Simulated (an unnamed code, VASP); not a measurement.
# Cross-check of W2N3 (Cm) between VASP and the unnamed code

Wanted: the spread between two codes on one cell, functional and k mesh. The cell is taken from a series of runs on this material, whose earlier steps may have relaxed, scaled, displaced or heated it; both programs get it as it stands.

Calculated with the unnamed code; plane waves, with VASP 6.6.1 beside it; PBE.

## (1) Set-up

It takes space group Cm (No. 8, monoclinic). The conventional cell has a = 5.003 Å, b = 8.612 Å, c = 5.353 Å, α = 90.00°, β = 108.35°, γ = 90.00°. Nearest to W lie 6 N at 2.09 to 2.13 Å. W has 6 N at 2.07 to 2.09 Å nearest. Nearest to W lie 6 N at 1.98 to 2.11 Å. Nearest to N lie 4 W at 1.98 to 2.11 Å. Nearest to N lie 4 W at 2.01 to 2.13 Å. Nearest to N lie 4 W at 2.09 to 2.11 Å. Farther neighbours and most contacts between anions are not listed.

As a file:

```
W N
1.0
     2.50168   -4.30584    0.00000
     2.50168    4.30584    0.00000
    -1.68469    0.00000    5.08048
W N
4 6
Direct
  0.00638 0.66931 0.00907
  0.32251 0.32251 0.98429
  0.66931 0.00638 0.00907
  0.50816 0.50816 0.52139
  0.90619 0.90619 0.74986
  0.25501 0.58802 0.74713
  0.58802 0.25501 0.74713
  0.41956 0.73587 0.25056
  0.09633 0.09633 0.25293
  0.73587 0.41956 0.25056
```

## (2) VASP: relaxation of cell and atoms, PBE

The relaxed volume is the usual yardstick between codes: in a stiff, nearly cubic crystal its relative difference is about their pressure difference at one cell divided by the bulk modulus.

Lines of VASP's logs that name or quote its potential files are left out.

The input, INCAR:

```
SYSTEM = W2N3
PREC = Accurate
ENCUT = 600
EDIFF = 1E-07
NELM = 120
ISMEAR = -1
SIGMA = 0.05
LREAL = .FALSE.
ALGO = Normal
GGA = PE
NBANDS = 37
LASPH = .TRUE.
LORBIT = 11
LWAVE = .FALSE.
LCHARG = .FALSE.
ISIF = 3
IBRION = 2
NSW = 80
EDIFFG = -0.005
GGA_COMPAT = .FALSE.
NELMIN = 4
KPAR = 2
```

The input, POSCAR:

```
W2N3
1.0
    2.5016800000     -4.3058400000      0.0000000000
    2.5016800000      4.3058400000      0.0000000000
   -1.6846900000      0.0000000000      5.0804830000
W N
4 6
Direct
    0.0063763956      0.6693099927      0.0090723658
    0.3225143421      0.3225143421      0.9842851556
    0.6693099927      0.0063763956      0.0090723658
    0.5081610155      0.5081610155      0.5213911748
    0.9061864306      0.9061864306      0.7498649243
    0.2550140488      0.5880159718      0.7471311291
    0.5880159718      0.2550140488      0.7471311291
    0.4195627100      0.7358705617      0.2505614132
    0.0963265615      0.0963265615      0.2529287078
    0.7358705617      0.4195627100      0.2505614132
```

The input, KPOINTS:

```
Automatic mesh
0
Gamma
9 9 8
0 0 0
```

PAW data sets: W and N (PBE family, release 64).

Command:

```
$ mpirun -np 2 vasp_std
```

Numbers of over 12 decimals in the logs are rounded to 6 here.

What it wrote:

```text
[banner, memory and clock lines left out]
running    2 mpi-ranks, on    1 nodes
 distrk:  each k-point on    1 cores,    2 groups
 distr:  one band on    1 cores,    1 groups

 POSCAR found type information on POSCAR W N
 POSCAR found :  2 types and      10 ions
 LDA part: xc-table for (Slater+PW92), standard interpolation
 POSCAR, INCAR and KPOINTS ok, starting setup
 FFT: planning ... GRIDC
 FFT: planning ... GRID_SOFT
 FFT: planning ... GRID
 WAVECAR not read
 entering main loop
       N       E                     dE             d eps       ncg     rms          rms(c)
DAV:   1     0.333684031287E+03    0.33368E+03   -0.29336E+04 13690   0.154E+03
DAV:   2    -0.862176717324E+02   -0.41990E+03   -0.40206E+03 16579   0.402E+02
DAV:   3    -0.124873341915E+03   -0.38656E+02   -0.38173E+02 18488   0.105E+02
DAV:   4    -0.125823959019E+03   -0.95062E+00   -0.94656E+00 18348   0.180E+01
DAV:   5    -0.125850462663E+03   -0.26504E-01   -0.26478E-01 18290   0.265E+00    0.773E+01
DAV:   6    -0.108198635127E+03    0.17652E+02   -0.11545E+02 18959   0.496E+01    0.235E+01
DAV:   7    -0.106926273886E+03    0.12724E+01   -0.13679E+01 19172   0.214E+01    0.234E+01
DAV:   8    -0.106670173951E+03    0.25610E+00   -0.21033E+00 20829   0.792E+00    0.534E+00
DAV:   9    -0.106548186253E+03    0.12199E+00   -0.53127E-01 20555   0.407E+00    0.252E+00
DAV:  10    -0.106543548985E+03    0.46373E-02   -0.37045E-02 18197   0.111E+00    0.466E-01
DAV:  11    -0.106543005683E+03    0.54330E-03   -0.25758E-03 18275   0.323E-01    0.261E-01
DAV:  12    -0.106543059222E+03   -0.53540E-04   -0.13837E-03 17892   0.198E-01    0.108E-01
DAV:  13    -0.106543011017E+03    0.48206E-04   -0.16308E-04 20272   0.926E-02    0.376E-02
DAV:  14    -0.106543011451E+03   -0.43451E-06   -0.50830E-05 18380   0.369E-02    0.131E-02
DAV:  15    -0.106543011129E+03    0.32199E-06   -0.69051E-06 19344   0.154E-02    0.838E-03
DAV:  16    -0.106543012123E+03   -0.99336E-06   -0.19921E-06 16684   0.854E-03    0.398E-03
DAV:  17    -0.106543012569E+03   -0.44622E-06   -0.36845E-07 15957   0.307E-03    0.136E-03
DAV:  18    -0.106543012701E+03   -0.13186E-06   -0.10233E-07 10196   0.213E-03    0.764E-04
DAV:  19    -0.106543012691E+03    0.99853E-08   -0.23099E-08  9639   0.852E-04
   1 F= -.10654301E+03 E0= -.10654176E+03  d E =-.106543E+03
[... from here on, the cycles between the ionic steps are left out ...]
   2 F= -.10647383E+03 E0= -.10647243E+03  d E =0.691838E-01
   3 F= -.10655613E+03 E0= -.10655484E+03  d E =-.131131E-01
   4 F= -.10655773E+03 E0= -.10655641E+03  d E =-.160572E-02
   5 F= -.10655779E+03 E0= -.10655647E+03  d E =-.166129E-02
   6 F= -.10655804E+03 E0= -.10655675E+03  d E =-.253951E-03
   7 F= -.10655804E+03 E0= -.10655675E+03  d E =-.253952E-03
   8 F= -.10655807E+03 E0= -.10655678E+03  d E =-.297885E-04
   9 F= -.10655807E+03 E0= -.10655678E+03  d E =-.314747E-04
  10 F= -.10655808E+03 E0= -.10655679E+03  d E =-.730578E-05
 trial-energy change:   -0.000007  1 .order   -0.000005   -0.000023    0.000013
 step:   0.5723(harm=  0.5104)  dis= 0.00018  next Energy=  -106.558082 (dE=-0.907E-05)
 bond charge predicted
       N       E                     dE             d eps       ncg     rms          rms(c)
DAV:   1    -0.106558083733E+03   -0.39599E-05   -0.22825E-04 13810   0.814E-02    0.140E-02
DAV:   2    -0.106558082449E+03    0.12836E-05   -0.12016E-05 20052   0.208E-02    0.111E-02
DAV:   3    -0.106558081873E+03    0.57621E-06   -0.16397E-06 19105   0.726E-03    0.513E-03
DAV:   4    -0.106558081505E+03    0.36817E-06   -0.62463E-07 15813   0.419E-03    0.105E-03
DAV:   5    -0.106558081490E+03    0.14441E-07   -0.42107E-08  8360   0.142E-03
  11 F= -.10655808E+03 E0= -.10655679E+03  d E =-.899707E-05
 curvature:  -0.33 expect dE=-0.212E-05 dE for cont linesearch -0.698E-07
 trial: gam= 0.33893 g(F)=  0.296E-05 g(S)=  0.352E-05 ort =-0.287E-05 (trialstep = 0.752E+00)
 search vector abs. value=  0.898E-05
 reached required accuracy - stopping structural energy minimisation
```

From OUTCAR (step 2):

```text
ion  position               nearest neighbor table
   1  0.006  0.669  0.009-   8 2.09   9 2.10  10 2.11   5 2.11   7 2.11   6 2.13   2 2.86   2 2.86
                             3 2.87   3 2.87   3 2.90   2 2.93   4 2.99
   2  0.323  0.323  0.984-   5 2.07   6 2.08   7 2.08   8 2.09  10 2.09   9 2.09   4 2.73   1 2.86
                             3 2.86   1 2.86   3 2.86   4 2.91   1 2.93   3 2.93
   3  0.669  0.006  0.009-  10 2.09   9 2.10   8 2.11   5 2.11   6 2.11   7 2.13   2 2.86   2 2.86
                             1 2.87   1 2.87   1 2.90   2 2.93   4 2.99
   4  0.508  0.508  0.521-   5 1.98   6 2.01   7 2.01   8 2.10  10 2.10   9 2.11   2 2.73   2 2.91
                             3 2.99   1 2.99
   5  0.906  0.906  0.750-   4 1.98   2 2.07   3 2.11   1 2.11
   6  0.255  0.588  0.747-   4 2.01   2 2.08   3 2.11   1 2.13
   7  0.588  0.255  0.747-   4 2.01   2 2.08   1 2.11   3 2.13
   8  0.420  0.736  0.251-   1 2.09   2 2.09   4 2.10   3 2.11
   9  0.096  0.096  0.253-   2 2.09   1 2.10   3 2.10   4 2.11
  10  0.736  0.420  0.251-   3 2.09   2 2.09   4 2.10   1 2.11

  LATTYP: Found a base centered monoclinic cell.
 ALAT       =     5.0033600000
 B/A-ratio  =     1.7211793675
 C/A-ratio  =     1.0697854322
 COS(beta)  =    -0.3147469760

 Subroutine GETGRP returns: Found  2 space group operations
 (whereof  2 operations were pure point group operations)

The static configuration has the point symmetry C_1h.

 Found    185 irreducible k-points:

   k-points           NKPTS =    185   k-points in BZ     NKDIM =    185   number of bands    NBANDS=     37

   dimension x,y,z NGX =    40 NGY =   40 NGZ =   48
   dimension x,y,z NGXF=    80 NGYF=   80 NGZF=   96

   ENCUT  =  600.0 eV  44.10 Ry    6.64 a.u.   9.95  9.95 10.69*2*pi/ulx,y,z

   NELECT =      54.0000    total number of electrons

 k-points in reciprocal lattice and weights: Automatic mesh
   0.00000000  0.00000000  0.00000000       0.002
   0.11111111  0.00000000 -0.00000000       0.006
   0.22222222  0.00000000  0.00000000       0.006
   0.33333333 -0.00000000 -0.00000000       0.006
   0.44444444  0.00000000  0.00000000       0.006
   0.11111111  0.11111111 -0.00000000       0.003
   0.22222222  0.11111111 -0.00000000       0.006
   0.33333333  0.11111111  0.00000000       0.006
   0.44444444  0.11111111 -0.00000000       0.006
[...]
0.44444444  0.44444444  0.50000000       0.003
  -0.44444444  0.44444444  0.50000000       0.003

 average (electrostatic) potential at core
       1 -39.9424       2 -39.8125       3 -39.9424       4 -41.0780       5 -62.8390
       6 -62.7999       7 -62.7999       8 -62.2975       9 -62.2673      10 -62.2975

 E-fermi :   6.8658

 k-point     1 :       0.0000    0.0000    0.0000
  band No.  band energies     occupation
    ...
     23       4.0938      2.00000
     24       4.9633      2.00000
     25       5.7334      2.00000
     26       5.7533      2.00000
     27       5.9709      2.00000
     28       7.3905      0.00006
     29       7.6863      0.00000
     30       8.2670      0.00000
     31       8.4220      0.00000
     32       9.1827      0.00000
    ...

 k-point     2 :       0.1111    0.0000   -0.0000
  band No.  band energies     occupation
    ...
     23       4.0541      2.00000
     24       4.9008      2.00000
     25       5.5138      2.00000
     26       5.5869      2.00000
     27       6.0019      2.00000
     28       7.3981      0.00005
     29       7.6592      0.00000
     30       8.4582      0.00000
     31       8.6698      0.00000
     32       9.1025      0.00000
    ...

 k-point     3 :       0.2222    0.0000    0.0000
  band No.  band energies     occupation
    ...
     23       4.0329      2.00000
     24       4.7633      2.00000
     25       5.1301      2.00000
     26       5.3373      2.00000
     27       5.9531      2.00000
     28       7.2735      0.00058
     29       7.6322      0.00000
     30       8.5904      0.00000
     31       9.0885      0.00000
     32       9.1766      0.00000
    ...

  Total        0.0160542      0.0160814      0.0129307      0.0000000      0.0000000      0.0048352
  in kB        0.2331058      0.2335019      0.1877534      0.0000000      0.0000000      0.0702068
  external PRESSURE =       0.2181204 kB  Pullay stress =       0.0000000 kB

  energy-cutoff  :      600.00
  volume of cell :      110.34
      direct lattice vectors                 reciprocal lattice vectors
     2.509819744 -4.319922014  0.000997562     0.199191225 -0.115742830  0.066090726
     2.509819744  4.319922014  0.000997562     0.199191225  0.115742830  0.066090726
    -1.688146136  0.000000000  5.087913480    -0.000078109  0.000000000  0.196518307

 POSITION                                       TOTAL-FORCE (eV/Angst)
 -----------------------------------------------------------------------------------
      1.68057      2.86494      0.04267        -0.001415      0.000855      0.000940
     -0.03960     -0.00000      5.00964         0.001606      0.000000     -0.002604
      1.68057     -2.86494      0.04267        -0.001415     -0.000855      0.000940
      1.66750      0.00000      2.66059         0.002037      0.000000      0.001621
      3.29107      0.00000      3.81657        -0.000474      0.000000     -0.002471
      0.85022      1.44890      3.80287        -0.000540      0.000076     -0.001088
      0.85022     -1.44890      3.80287        -0.000540     -0.000076     -0.001088
      2.47777      1.36721      1.27592         0.001507      0.002676      0.001336
      0.05532      0.00000      1.28682        -0.002272      0.000000      0.001078
      2.47777     -1.36721      1.27592         0.001507     -0.002676      0.001336
 -----------------------------------------------------------------------------------
    total drift:                               -0.001402      0.000000      0.000361

  FREE ENERGIE OF THE ION-ELECTRON SYSTEM (eV)
  ---------------------------------------------------
  free  energy   TOTEN  =      -106.5580814903 eV

  energy  without entropy=     -106.5555006880  energy(sigma->0) =     -106.55679109

 reached required accuracy - stopping structural energy minimisation

 total charge
# of ion       s       p       d       tot
------------------------------------------
    1        0.601   0.867   4.318   5.786
    2        0.636   0.941   4.490   6.067
    3        0.601   0.867   4.318   5.786
    4        0.649   0.932   4.063   5.644
    5        1.263   2.469   0.000   3.732
    6        1.263   2.450   0.000   3.713
    7        1.263   2.450   0.000   3.713
    8        1.255   2.453   0.000   3.708
    9        1.256   2.447   0.000   3.703
   10        1.255   2.453   0.000   3.708
--------------------------------------------------
tot         10.042  18.328  17.189  45.560

[... 3 further parts left out ...]
```

CONTCAR:

```
W2N3
   1.00000000000000
     2.5098197437063021   -4.3199220139060772    0.0009975616345129
     2.5098197437063021    4.3199220139060772    0.0009975616345129
    -1.6881461363778993    0.0000000000000000    5.0879134795009984
  W               N
     4     6
Direct
     0.0059793834448061    0.6691716475415260    0.0082539558158861
     0.3232025383181441    0.3232025383181440    0.9844883700051544
     0.6691716475415260    0.0059793834448061    0.0082539558158861
     0.5079914986010157    0.5079914986010157    0.5227251869261094
     0.9077913566149737    0.9077913566149737    0.7497678546852383
     0.2529912437621868    0.5883910014155734    0.7472675266409945
     0.5883910014155734    0.2529912437621868    0.7472675266409945
     0.4196319562105376    0.7361219521094904    0.2505479242913368
     0.0960654522817443    0.0960654522817443    0.2528795535870703
     0.7361219521094904    0.4196319562105376    0.2505479242913368
```

This run has no spin polarisation, so a moment on W, if there is one, isn't seen.

(Continued in part 2 of 2.)

[Lines on the potential files, build, host, timing and source positions are cut from VASP's logs without a mark.]

[Logs are printed without paths, hosts, clocks, repeated set-up lines and the standing remarks that a program may print on its own settings, such as how far it seeks lower states.]

[Hosts, paths, dates, database ids (printed as entryN), source tags and the programs' standing remarks are cut or masked in the printed files.]

[VASP runs that did not converge can be left out without a line of their own.]
